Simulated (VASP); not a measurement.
# CaHCl (P4/nmm) in VASP: single point with r2SCAN

Aim: the single point of CaHCl with r2SCAN.

Everything below comes from runs of VASP 6.6.1. Logs are shortened: lines on timing, memory, paths and dates and some standing lists are left out, and cuts for length are marked.

### Step 1. The cell of the first run

Symmetry: P4/nmm, No. 129, tetragonal system. The conventional cell has a = 3.893 Å, b = 3.893 Å, c = 6.924 Å, α = 90.00°, β = 90.00°, γ = 90.00°. Cl (site symmetry 4mm) has 6 Ca at 2.96 to 3.78 Å and 4 H at 3.11 Å and 8 Cl at 3.44 to 3.89 Å within 3.9 Å. Within 3.2 Å of H (site symmetry -4m2) lie 4 Ca at 2.37 Å and 4 H at 2.75 Å and 4 Cl at 3.11 Å. Ca (site symmetry 4mm) has 4 H at 2.37 Å and 5 Cl at 2.96 to 3.15 Å within 3.2 Å.

### Step 2. Single point, r2SCAN

POSCAR

```
CaHCl
1.0
    3.8931420000      0.0000000000      0.0000000000
    0.0000000000      3.8931420000      0.0000000000
    0.0000000000      0.0000000000      6.9244050000
Cl H Ca
2 2 2
Direct
    0.2500000000      0.2500000000      0.6495000000
    0.7500000000      0.7500000000      0.3505000000
    0.7500000000      0.2500000000      0.0000000000
    0.2500000000      0.7500000000      0.0000000000
    0.2500000000      0.2500000000      0.1949000000
    0.7500000000      0.7500000000      0.8051000000
```

INCAR.step1

```
SYSTEM = CaHCl
PREC = Accurate ; ENCUT = 550
ISMEAR = 1 ; SIGMA = 0.015
LREAL = .FALSE. ; LASPH = .TRUE.
NELM = 120 ; NBANDS = 27
NELECT = 37.0 ; GGA = PE
ALGO = Normal ; EDIFF = 1E-5
LWAVE = .TRUE. ; LCHARG = .FALSE.
GGA_COMPAT = .FALSE.
```

INCAR.step2

```
SYSTEM = CaHCl
PREC = Accurate ; ENCUT = 550
EDIFF = 1E-6 ; ISMEAR = 1
SIGMA = 0.015 ; LREAL = .FALSE.
LASPH = .TRUE. ; NELM = 120
ALGO = Normal ; ISIF = 2
LWAVE = .FALSE. ; LCHARG = .FALSE.
METAGGA = R2SCAN ; LMIXTAU = .TRUE.
NBANDS = 27 ; NELECT = 37.0
ISTART = 1 ; GGA_COMPAT = .FALSE.
```

KPOINTS

```
Automatic mesh
0
G
  7 7 4
  0 0 0
```

Potentials or basis: VASP PAW PBE potentials, release 64 (Cl, H, Ca_sv).

On the command line:

```bash
$ cat potpaw_PBE.64/Cl/POTCAR potpaw_PBE.64/H/POTCAR potpaw_PBE.64/Ca_sv/POTCAR > POTCAR
$ cp INCAR.step1 INCAR
$ mpirun -np 1 vasp_std > vasp.out
$ cp INCAR.step2 INCAR
$ mpirun -np 1 vasp_std > vasp.out
```

OUTCAR:

```text
SYSTEM = CaHCl
   PREC = Accurate
   ENCUT = 550
   EDIFF = 1E-6
   ISMEAR = 1
   LREAL = .FALSE.
   LASPH = .TRUE.
   NELM = 120
   ISIF = 2
   METAGGA = R2SCAN
   NELECT = 37.0
   ISTART = 1

 ion  position               nearest neighbor table
   1  0.250  0.250  0.650-
   2  0.750  0.750  0.350-
   3  0.750  0.250  0.000-
   4  0.250  0.750  0.000-
   5  0.250  0.250  0.195-
   6  0.750  0.750  0.805-

  LATTYP: Found a simple tetragonal cell.
 ALAT       =     3.8931420000
 C/A-ratio  =     1.7786160895

  Lattice vectors:

 A1 = (   3.8931420000,   0.0000000000,   0.0000000000)
 A2 = (   0.0000000000,   3.8931420000,   0.0000000000)
 A3 = (   0.0000000000,   0.0000000000,   6.9244050000)

Analysis of symmetry for initial positions (statically):
=====================================================================
 Subroutine PRICEL returns:
 Original cell was already a primitive cell.

 Routine SETGRP: Setting up the symmetry group for a
 simple tetragonal supercell.

 Subroutine GETGRP returns: Found 16 space group operations
 (whereof  4 operations were pure point group operations)
 out of a pool of 16 trial point group operations.

The static configuration has the point symmetry C_2h.
 The point group associated with its full space group is D_4h.

Analysis of symmetry for dynamics (positions and initial velocities):
=====================================================================
 Subroutine PRICEL returns:
 Original cell was already a primitive cell.

 Routine SETGRP: Setting up the symmetry group for a
 simple tetragonal supercell.

 Subroutine GETGRP returns: Found 16 space group operations
 (whereof  4 operations were pure point group operations)
 out of a pool of 16 trial point group operations.

The dynamic configuration has the point symmetry C_2h.
 The point group associated with its full space group is D_4h.

 Subroutine INISYM returns: Found 16 space group operations
 (whereof  4 operations are pure point group operations),
 and found     1 'primitive' translations

----------------------------------------------------------------------------------------

[... 98 lines left out ...]
   ENCUT  =  550.0 eV  40.42 Ry    6.36 a.u.   7.44  7.44 13.24*2*pi/ulx,y,z
   NELM   =    120;   NELMIN=  2; NELMDL=  0     # of ELM steps
   EDIFF  = 0.1E-05   stopping-criterion for ELM
   LREAL  =      F    real-space projection
   EDIFFG = 0.1E-04   stopping-criterion for IOM
   NSW    =      0    number of steps for IOM
   IBRION =     -1    ionic relax: 0-MD 1-quasi-New 2-CG
   NFREE  =      0    steps in history (QN), initial steepest desc. (CG)
   ISIF   =      2    stress and relaxation
   ISYM   =      2    0-nonsym 1-usesym 2-fastsym
   POTIM  = 0.5000    time-step for ionic-motion
   TEBEG  =    0.0;   TEEND  =   0.0 temperature during run
   PSTRESS=    0.0 pullay stress
   NELECT =      37.0000    total number of electrons
   NUPDOWN=      -1.0000    fix difference up-down
   EMIN   =  10.00;   EMAX   =-10.00  energy-range for DOS
   EFERMI =   0.00;   METHOD = LEGACY
   ISMEAR =     1;   SIGMA  =   0.01  broadening in eV -4-tet -1-fermi 0-gaus
   EFERMI_NEDOS =   21; number of points for ismear=-14 and -15
   IALGO  =     38    algorithm
   IMIX   =      4    mixing-type and parameters
     AMIX     =   0.40;   BMIX     =  1.00
     AMIX_MAG =   1.60;   BMIX_MAG =  1.00
  volume/ion in A,a.u.               =      17.49       118.04
  Fermi-wavevector in a.u.,A,eV,Ry     =   1.156506  2.185479 18.197864  1.337505
  Thomas-Fermi vector in A             =   2.293125
   LORBIT       =      0    0 simple, 1 ext, 2 COOP (PROOUT), +10 PAW based schemes
   METAGGA = R2SCAN    functional components
   LHFCALC =     F    Hartree Fock is set to
   AEXX    =    0.0000 exact exchange contribution
   IVDW    =     0    specifies the selected vdW correction
   LEPSILON=     F    determine dielectric tensor
   LRPA    =     F    only Hartree local field effects (RPA)
 non-spin polarized calculation
 Methfessel and Paxton  Order N= 1 SIGMA  =   0.01
  energy-cutoff  :      550.00
  volume of cell :      104.95
 maximum number of plane-waves:      3138
 NGX is ok and might be reduce to    30
   NGX = 15   NGY = 15   NGZ = 27

 number of electron      37.0000011 magnetization

 Free energy of the ion-electron system (eV)
  ---------------------------------------------------
  ext. energy  EPLUGINS =         0.00000000
  ---------------------------------------------------
  free energy    TOTEN  =       -37.03677930 eV

  energy without entropy =      -37.03665076  energy(sigma->0) =      -37.03673645

 E-fermi :   6.6678     XC(G=0):  -9.7979

 val. band max:        6.6376205518   @ k =   0.4286   0.2857   0.0000
 cond. band min:       6.6725206979   @ k =   0.4286   0.1429   0.0000
 fundamental gap:      0.0349001460
 Fermi energy:         6.6677713950

 k-point     1 :       0.0000    0.0000    0.0000
  band No.  band energies     occupation
      1     -38.6231      2.00000
      2     -38.6101      2.00000
      3     -18.9059      2.00000
      4     -18.7852      2.00000
      5     -18.7676      2.00000
      6     -18.7676      2.00000
[... 709 lines left out ...]
     26       8.7856      0.00000
     27       8.8362      0.00000

 [... further k-points ...]

------------------------ aborting loop because EDIFF is reached ----------------------------------------

  FORCE on cell =-STRESS in cart. coord.  units (eV):
  Direction    XX          YY          ZZ          XY          YZ          ZX
  --------------------------------------------------------------------------------------
  -------------------------------------------------------------------------------------
  Total        5.5130448      5.5130448      7.2320428     -0.0000000     -0.0000000     -0.0000000
  in kB       84.1626012     84.1626012    110.4049683     -0.0000000     -0.0000000     -0.0000000
  external PRESSURE =      92.9100569 kB  Pullay stress =       0.0000000 kB

 VOLUME and BASIS-vectors are now :
 -----------------------------------------------------------------------------
  energy-cutoff  :      550.00
  volume of cell :      104.95
      direct lattice vectors                 reciprocal lattice vectors
     3.893142000  0.000000000  0.000000000     0.256861938  0.000000000  0.000000000
     0.000000000  3.893142000  0.000000000     0.000000000  0.256861938  0.000000000
     0.000000000  0.000000000  6.924405000     0.000000000  0.000000000  0.144416740

 POSITION                                       TOTAL-FORCE (eV/Angst)
 -----------------------------------------------------------------------------------
      0.97329      0.97329      4.49740        -0.000000     -0.000000     -0.318537
      2.91986      2.91986      2.42700         0.000000     -0.000000      0.318537
      2.91986      0.97329      0.00000         0.000000      0.000000      0.000000
      0.97329      2.91986      0.00000        -0.000000     -0.000000      0.000000
      0.97329      0.97329      1.34957         0.000000     -0.000000     -0.387379
      2.91986      2.91986      5.57484         0.000000     -0.000000      0.387379
 -----------------------------------------------------------------------------------
    total drift:                                0.000000      0.000000     -0.000000

  FREE ENERGIE OF THE ION-ELECTRON SYSTEM (eV)
  ---------------------------------------------------
  free  energy   TOTEN  =       -37.0367792979 eV

  energy  without entropy=      -37.0366507629  energy(sigma->0) =      -37.03673645
```

OUTCAR.step1:

```text
SYSTEM = CaHCl
   PREC = Accurate
   ENCUT = 550
   ISMEAR = 1
   LREAL = .FALSE.
   LASPH = .TRUE.
[... 961 lines left out ...]
      0.97329      2.91986      0.00000         0.000000      0.000000     -0.000000
      0.97329      0.97329      1.34957        -0.000000     -0.000000     -0.431515
      2.91986      2.91986      5.57484        -0.000000      0.000000      0.431515
 -----------------------------------------------------------------------------------
    total drift:                                0.000000      0.000000     -0.000000

  FREE ENERGIE OF THE ION-ELECTRON SYSTEM (eV)
  ---------------------------------------------------
  free  energy   TOTEN  =       -17.1722439800 eV

  energy  without entropy=      -17.1723110982  energy(sigma->0) =      -17.17226635
```

Run time: 5 min. Hardware: 1 thread of Intel Xeon 8481C, shared host; peak memory 0.27 GiB.

Results:

```
Free energy   : -37.0368 eV
Largest force : 0.387 eV/Å
```

Forces in eV/Å, atoms in the order of the input:
```
Cl   0.000  0.000 -0.319
Cl   0.000  0.000  0.319
H    0.000  0.000  0.000
H    0.000  0.000  0.000
Ca   0.000  0.000 -0.387
Ca   0.000  0.000  0.387
```

Caveat: the cell carries a net charge on a neutralising background, which shifts energy and pressure; the cell is charged against a uniform background, so pressure and absolute levels hang on convention; the PAW data sets were made with another functional, which shifts forces and pressure a little; an odd number of electrons without spin polarisation forces a metal; a magnetic or distorted state may lie lower.
